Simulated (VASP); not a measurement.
# MnZn (P-6m2) in VASP: single point with PBEsol

Aim: the single point of MnZn with PBEsol.

Everything below comes from runs of VASP 6.6.1. Logs are shortened: lines on timing, memory, paths and dates and some standing lists are left out, and cuts for length are marked.

## Step 1: The cell of the first run

The structure is hexagonal, space group P-6m2 (No. 187). Conventional cell: a = 2.641 Å, b = 2.641 Å, c = 4.401 Å, α = 90.00°, β = 90.00°, γ = 120.00°. Mn (site symmetry -6m2) has 6 Mn at 2.64 Å and 6 Zn at 2.68 Å within 3.5 Å. Zn (site symmetry -6m2) has 6 Zn at 2.64 Å and 6 Mn at 2.68 Å within 3.5 Å.

## Step 2: Single point, PBEsol, collinear spin, ferromagnetic start

Contents of INCAR:

```
ALGO     = Normal         # electronic algorithm
EDIFF    = 1E-7           # SCF threshold, eV
ENCUT    = 520            # plane-wave cutoff, eV
GGA      = PS             # functional
ISIF     = 2              # what is computed and relaxed
ISMEAR   = -1             # smearing method
ISPIN    = 2              # spin polarisation
LASPH    = T              # aspherical terms in the spheres
LCHARG   = F              # write CHGCAR
LMAXMIX  = 4              # l up to which the mixer works
LORBIT   = 11             # projections on sites
LREAL    = F              # projectors in reciprocal space
LWAVE    = F              # write WAVECAR
MAGMOM   = 4 0            # initial moments
NBANDS   = 24             # bands
NELM     = 150            # most SCF steps
PREC     = Accurate       # precision mode
SIGMA    = 0.08           # smearing width, eV
```

Contents of KPOINTS:

```
k-points
0
Gamma
  20 20 8
```

Contents of POSCAR:

```
MnZn
1.0
    2.6414918477      0.0000000000      0.0000000000
   -1.3207459238      2.2875990440      0.0000000000
    0.0000000000      0.0000000000      4.4009490000
Mn Zn
1 1
Direct
    0.6666666667      0.3333333333      0.5000000000
    0.3333333333      0.6666666667      0.0000000000
```

Potentials or basis: VASP PAW PBE potentials, release 64 (Mn_pv, Zn).

Started as:

```
cat potpaw_PBE.64/Mn_pv/POTCAR potpaw_PBE.64/Zn/POTCAR > POTCAR
mpirun -np 1 vasp_std > vasp.out
```

OUTCAR:

```text
EDIFF = 1E-7
   ENCUT = 520
   GGA = PS
   ISIF = 2
   ISMEAR = -1
   ISPIN = 2
   LASPH = T
   LORBIT = 11
   LREAL = F
   NELM = 150
   PREC = Accurate

 ion  position               nearest neighbor table
   1  0.667  0.333  0.500-   2 2.68   2 2.68   2 2.68   2 2.68   2 2.68   2 2.68
   2  0.333  0.667  0.000-   1 2.68   1 2.68   1 2.68   1 2.68   1 2.68   1 2.68

  LATTYP: Found a hexagonal cell.
 ALAT       =     2.6414918477
 C/A-ratio  =     1.6660846422

  Lattice vectors:

 A1 = (   2.6414918477,   0.0000000000,   0.0000000000)
 A2 = (  -1.3207459238,   2.2875990440,   0.0000000000)
 A3 = (   0.0000000000,   0.0000000000,   4.4009490000)

Analysis of symmetry for initial positions (statically):
=====================================================================
 Subroutine PRICEL returns:
 Original cell was already a primitive cell.

 Routine SETGRP: Setting up the symmetry group for a
 hexagonal supercell.

 Subroutine GETGRP returns: Found 12 space group operations
 (whereof 12 operations were pure point group operations)
 out of a pool of 24 trial point group operations.

The static configuration has the point symmetry D_3h.

Analysis of symmetry for dynamics (positions and initial velocities):
=====================================================================
 Subroutine PRICEL returns:
 Original cell was already a primitive cell.

 Routine SETGRP: Setting up the symmetry group for a
 hexagonal supercell.

 Subroutine GETGRP returns: Found 12 space group operations
 (whereof 12 operations were pure point group operations)
 out of a pool of 24 trial point group operations.

The dynamic configuration has the point symmetry D_3h.

Analysis of structural, dynamic, and magnetic symmetry:
=====================================================================
 Subroutine PRICEL returns:
 Original cell was already a primitive cell.

 Routine SETGRP: Setting up the symmetry group for a
 hexagonal supercell.

 Subroutine GETGRP returns: Found 12 space group operations
 (whereof 12 operations were pure point group operations)
 out of a pool of 24 trial point group operations.

The overall configuration has the point symmetry D_3h.

 Subroutine INISYM returns: Found 12 space group operations
 (whereof 12 operations are pure point group operations),
 and found     1 'primitive' translations

----------------------------------------------------------------------------------------

                                     Primitive cell

  volume of cell :      26.5935

  direct lattice vectors                    reciprocal lattice vectors
     2.641491848  0.000000000  0.000000000     0.378573949  0.218569771  0.000000000
    -1.320745924  2.287599044  0.000000000     0.000000000  0.437139543  0.000000000
     0.000000000  0.000000000  4.400949000     0.000000000  0.000000000  0.227223719

  length of vectors
     2.641491848  2.641491848  4.400949000     0.437139543  0.437139543  0.227223719

  position of ions in fractional coordinates (direct lattice)
     0.666666667  0.333333333  0.500000000
     0.333333333  0.666666667  0.000000000

  ion indices of the primitive-cell ions
   primitive index   ion index
                 1           1
                 2           2

----------------------------------------------------------------------------------------

 KPOINTS: k-points

Automatic generation of k-mesh.
 Grid dimensions read from file:
 generate k-points for:   20   20    8

 Generating k-lattice:

  Cartesian coordinates                     Fractional coordinates (reciprocal lattice)
     0.018928697  0.010928489  0.000000000     0.050000000 -0.000000000  0.000000000
     0.000000000  0.021856977  0.000000000     0.000000000  0.050000000  0.000000000
     0.000000000  0.000000000  0.028402965     0.000000000  0.000000000  0.125000000

  Length of vectors
     0.021856977  0.021856977  0.028402965

  Shift w.r.t. Gamma in fractional coordinates (k-lattice)
     0.000000000  0.000000000  0.000000000

 Subroutine IBZKPT returns following result:
 ===========================================

 Found    220 irreducible k-points:

 Following reciprocal coordinates:
            Coordinates               Weight
  0.000000  0.000000  0.000000      1.000000
  0.050000  0.000000  0.000000      6.000000
  0.100000 -0.000000  0.000000      6.000000
  0.150000  0.000000  0.000000      6.000000
  0.200000 -0.000000  0.000000      6.000000
  0.250000  0.000000  0.000000      6.000000
[... 16 lines left out ...]
  0.200000  0.100000  0.000000     12.000000
  0.250000  0.100000  0.000000     12.000000
 [... further k-points ...]
   k-points           NKPTS =    220   k-points in BZ     NKDIM =    220   number of bands    NBANDS=     24
   number of dos      NEDOS =    301   number of ions     NIONS =      2
   total plane-waves  NPLWV =  14400
   dimension x,y,z NGX =    20 NGY =   20 NGZ =   36
   dimension x,y,z NGXF=    40 NGYF=   40 NGZF=   72
   ions per type =               1   1
   NGX,Y,Z   is equivalent  to a cutoff of  12.59, 12.59, 13.60 a.u.
   NGXF,Y,Z  is equivalent  to a cutoff of  25.17, 25.17, 27.20 a.u.
 SYSTEM =  unknown system
   PREC   = accura    normal or accurate (medium, high low for compatibility)
   ISTART =      0    job   : 0-new  1-cont  2-samecut
   ICHARG =      2    charge: 1-file 2-atom 10-const
   ISPIN  =      2    spin polarized calculation?
   LNONCOLLINEAR =      F non collinear calculations
   LSORBIT =      F    spin-orbit coupling
   LASPH  =      T    aspherical Exc in radial PAW
   ENCUT  =  520.0 eV  38.22 Ry    6.18 a.u.   4.91  4.91  8.18*2*pi/ulx,y,z
   NELM   =    150;   NELMIN=  2; NELMDL= -5     # of ELM steps
   EDIFF  = 0.1E-06   stopping-criterion for ELM
   LREAL  =      F    real-space projection
   EDIFFG = 0.1E-05   stopping-criterion for IOM
   NSW    =      0    number of steps for IOM
   IBRION =     -1    ionic relax: 0-MD 1-quasi-New 2-CG
   NFREE  =      0    steps in history (QN), initial steepest desc. (CG)
   ISIF   =      2    stress and relaxation
   ISYM   =      2    0-nonsym 1-usesym 2-fastsym
   POTIM  = 0.5000    time-step for ionic-motion
   TEBEG  =    0.0;   TEEND  =   0.0 temperature during run
   PSTRESS=    0.0 pullay stress
   NELECT =      25.0000    total number of electrons
   NUPDOWN=      -1.0000    fix difference up-down
   EMIN   =  10.00;   EMAX   =-10.00  energy-range for DOS
   EFERMI =   0.00;   METHOD = LEGACY
   ISMEAR =    -1;   SIGMA  =   0.08  broadening in eV -4-tet -1-fermi 0-gaus
   EFERMI_NEDOS =   21; number of points for ismear=-14 and -15
   IALGO  =     38    algorithm
   IMIX   =      4    mixing-type and parameters
     AMIX     =   0.40;   BMIX     =  1.00
     AMIX_MAG =   1.60;   BMIX_MAG =  1.00
  volume/ion in A,a.u.               =      13.30        89.73
  Fermi-wavevector in a.u.,A,eV,Ry     =   1.603724  3.030599 34.993246  2.571931
  Thomas-Fermi vector in A             =   2.700342
   LORBIT       =     11    0 simple, 1 ext, 2 COOP (PROOUT), +10 PAW based schemes
   GGA     = PS    functional components
   LHFCALC =     F    Hartree Fock is set to
   AEXX    =    0.0000 exact exchange contribution
   IVDW    =     0    specifies the selected vdW correction
   LEPSILON=     F    determine dielectric tensor
   LRPA    =     F    only Hartree local field effects (RPA)
 spin polarized calculation
  energy-cutoff  :      520.00
  volume of cell :       26.59
 maximum number of plane-waves:       746
 NGX is ok and might be reduce to    20
   NGX =  9   NGY =  9   NGZ = 17

 number of electron      25.0000007 magnetization       2.3751808

 Free energy of the ion-electron system (eV)
  ---------------------------------------------------
  ext. energy  EPLUGINS =         0.00000000
  ---------------------------------------------------
  free energy    TOTEN  =       -10.87588024 eV

  energy without entropy =      -10.83356326  energy(sigma->0) =      -10.85472175

 E-fermi :   5.5861     XC(G=0): -12.6456

 val. band max:        5.5843041285   @ k =   0.0500   0.0500   0.0000
 cond. band min:       5.5880947469   @ k =   0.2500   0.0500   0.0000
 fundamental gap:      0.0037906185
 Fermi energy:         5.5860535074

 spin component 1

 k-point     1 :       0.0000    0.0000    0.0000
  band No.  band energies     occupation
      1     -43.1371      1.00000
      2     -42.8616      1.00000
      3     -42.8616      1.00000
      4      -4.1275      1.00000
      5      -2.1206      1.00000
      6      -1.6883      1.00000
[... 16 lines left out ...]
     23      27.2660      0.00000
     24      30.7298      0.00000

 k-point     2 :       0.0500    0.0000    0.0000
  band No.  band energies     occupation
      1     -43.1361      1.00000
      2     -42.8691      1.00000
      3     -42.8634      1.00000
      4      -4.0507      1.00000
      5      -2.1019      1.00000
      6      -1.6992      1.00000
[... 16 lines left out ...]
     23      28.7461      0.00000
     24      29.8333      0.00000

 k-point     3 :       0.1000   -0.0000    0.0000
  band No.  band energies     occupation
      1     -43.1331      1.00000
      2     -42.8908      1.00000
      3     -42.8686      1.00000
      4      -3.8231      1.00000
      5      -2.0498      1.00000
      6      -1.7277      1.00000
[... 16 lines left out ...]
     23      29.2187      0.00000
     24      29.8437      0.00000
[... 514 lines left out ...]
 k-point    23 :       0.2000    0.1000    0.0000
  band No.  band energies     occupation
      1     -43.1138      1.00000
      2     -43.0204      1.00000
      3     -42.9086      1.00000
      4      -2.3501      1.00000
      5      -1.8012      1.00000
      6      -1.7329      1.00000
[... 16 lines left out ...]
     23      26.2328      0.00000
     24      29.0965      0.00000

 k-point    24 :       0.2500    0.1000    0.0000
  band No.  band energies     occupation
      1     -43.1076      1.00000
      2     -43.0617      1.00000
      3     -42.9221      1.00000
      4      -2.2332      1.00000
      5      -1.7595      1.00000
      6      -1.6456      1.00000
[... 16 lines left out ...]
     23      25.6748      0.00000
     24      29.8885      0.00000

 [... further k-points ...]

 spin component 2

 k-point     1 :       0.0000    0.0000    0.0000
  band No.  band energies     occupation
      1     -40.4797      1.00000
      2     -40.4797      1.00000
      3     -40.4027      1.00000
      4      -4.0292      1.00000
      5      -2.0706      1.00000
      6      -1.6917      1.00000
[... 16 lines left out ...]
     23      27.3130      0.00000
     24      31.1095      0.00000

 k-point     2 :       0.0500    0.0000    0.0000
  band No.  band energies     occupation
      1     -40.4879      1.00000
      2     -40.4816      1.00000
      3     -40.4016      1.00000
      4      -3.9522      1.00000
      5      -2.0534      1.00000
      6      -1.7026      1.00000
[... 16 lines left out ...]
     23      28.9244      0.00000
     24      29.9182      0.00000

 k-point     3 :       0.1000   -0.0000    0.0000
  band No.  band energies     occupation
      1     -40.5116      1.00000
      2     -40.4872      1.00000
      3     -40.3981      1.00000
      4      -3.7240      1.00000
      5      -2.0048      1.00000
      6      -1.7310      1.00000
[... 16 lines left out ...]
     23      29.4307      0.00000
     24      30.2322      0.00000
[... 514 lines left out ...]
 k-point    23 :       0.2000    0.1000    0.0000
  band No.  band energies     occupation
      1     -40.6533      1.00000
      2     -40.5306      1.00000
      3     -40.3763      1.00000
      4      -2.2975      1.00000
      5      -1.7749      1.00000
      6      -1.6957      1.00000
[... 16 lines left out ...]
     23      26.8246      0.00000
     24      29.3980      0.00000

 k-point    24 :       0.2500    0.1000    0.0000
  band No.  band energies     occupation
      1     -40.6984      1.00000
      2     -40.5453      1.00000
      3     -40.3693      1.00000
      4      -2.2218      1.00000
      5      -1.7431      1.00000
      6      -1.6286      1.00000
[... 16 lines left out ...]
     23      26.0996      0.00000
     24      30.1775      0.00000

 [... further k-points ...]

------------------------ aborting loop because EDIFF is reached ----------------------------------------

  FORCE on cell =-STRESS in cart. coord.  units (eV):
  Direction    XX          YY          ZZ          XY          YZ          ZX
  --------------------------------------------------------------------------------------
  -------------------------------------------------------------------------------------
  Total       -1.3392095     -1.3392095     -1.2977227     -0.0000000      0.0000000      0.0000000
  in kB      -80.6832853    -80.6832853    -78.1838333     -0.0000000      0.0000000      0.0000000
  external PRESSURE =     -79.8501346 kB  Pullay stress =       0.0000000 kB

 VOLUME and BASIS-vectors are now :
 -----------------------------------------------------------------------------
  energy-cutoff  :      520.00
  volume of cell :       26.59
      direct lattice vectors                 reciprocal lattice vectors
     2.641491848  0.000000000  0.000000000     0.378573949  0.218569771  0.000000000
    -1.320745924  2.287599044  0.000000000     0.000000000  0.437139543  0.000000000
     0.000000000  0.000000000  4.400949000     0.000000000  0.000000000  0.227223719

 POSITION                                       TOTAL-FORCE (eV/Angst)
 -----------------------------------------------------------------------------------
      1.32075      0.76253      2.20047         0.000000      0.000000      0.000000
     -0.00000      1.52507      0.00000        -0.000000     -0.000000      0.000000
 -----------------------------------------------------------------------------------
    total drift:                               -0.000003      0.000002      0.000000

  FREE ENERGIE OF THE ION-ELECTRON SYSTEM (eV)
  ---------------------------------------------------
  free  energy   TOTEN  =       -10.8758802388 eV

  energy  without entropy=      -10.8335632555  energy(sigma->0) =      -10.85472175

 total charge

# of ion       s       p       d       tot
------------------------------------------
    1        0.333   6.264   5.062  11.659
    2        0.620   0.545   9.725  10.891
--------------------------------------------------
tot          0.953   6.809  14.787  22.550

 magnetization (x)

# of ion       s       p       d       tot
------------------------------------------
    1        0.001   0.014   2.350   2.366
    2       -0.027  -0.036   0.016  -0.047
--------------------------------------------------
tot         -0.026  -0.021   2.366   2.319
```

Run time: 3.4 min. Hardware: 1 thread of Intel Xeon Platinum 8259CL at 2.50GHz (Skylake/Cascade Lake), shared host; peak memory 0.32 GiB.

What came out:

| Quantity | Value |
| --- | --- |
| Free energy | -10.8759 eV |
| Pressure | -8.0 GPa |
| Net moment | 2.38 μB per cell |
| Site moments | Mn +2.37; Zn -0.05 μB |
| Valence electrons inside the program's atomic spheres | Mn 11.66; Zn 10.89 |

Levels at points of the mesh, in eV from the Fermi level:
Spin up:
```tsv
k point	band 12	band 13	band 14	band 15	band 16	band 17
(0.00, 0.00, 0.00)	-1.42	-1.42	-0.44	-0.44	3.10	19.01
(0.50, 0.00, 0.00)	-1.36	-0.76	0.55	1.84	6.39	6.58
(0.00, 0.00, 0.50)	-1.39	-1.39	-0.46	-0.46	9.92	11.35
(0.50, 0.00, 0.50)	-0.93	-0.92	0.55	0.64	2.74	5.74
```
Spin down:
```csv
k point,band 8,band 9,band 10,band 11,band 12,band 13,band 14,band 15
"(0.00, 0.00, 0.00)",-6.75,-6.75,-2.22,-1.56,0.54,0.54,2.18,2.18
"(0.50, 0.00, 0.00)",-6.48,-3.16,-1.61,-1.18,-0.71,1.77,2.74,3.49
"(0.00, 0.00, 0.50)",-6.75,-6.75,-6.01,-0.70,0.57,0.57,2.15,2.15
"(0.50, 0.00, 0.50)",-6.48,-2.55,-2.00,-0.97,0.62,1.41,1.56,2.74
```

Caveat: the cell stands under tension; the PAW data sets were made with another functional, which shifts forces and pressure a little.
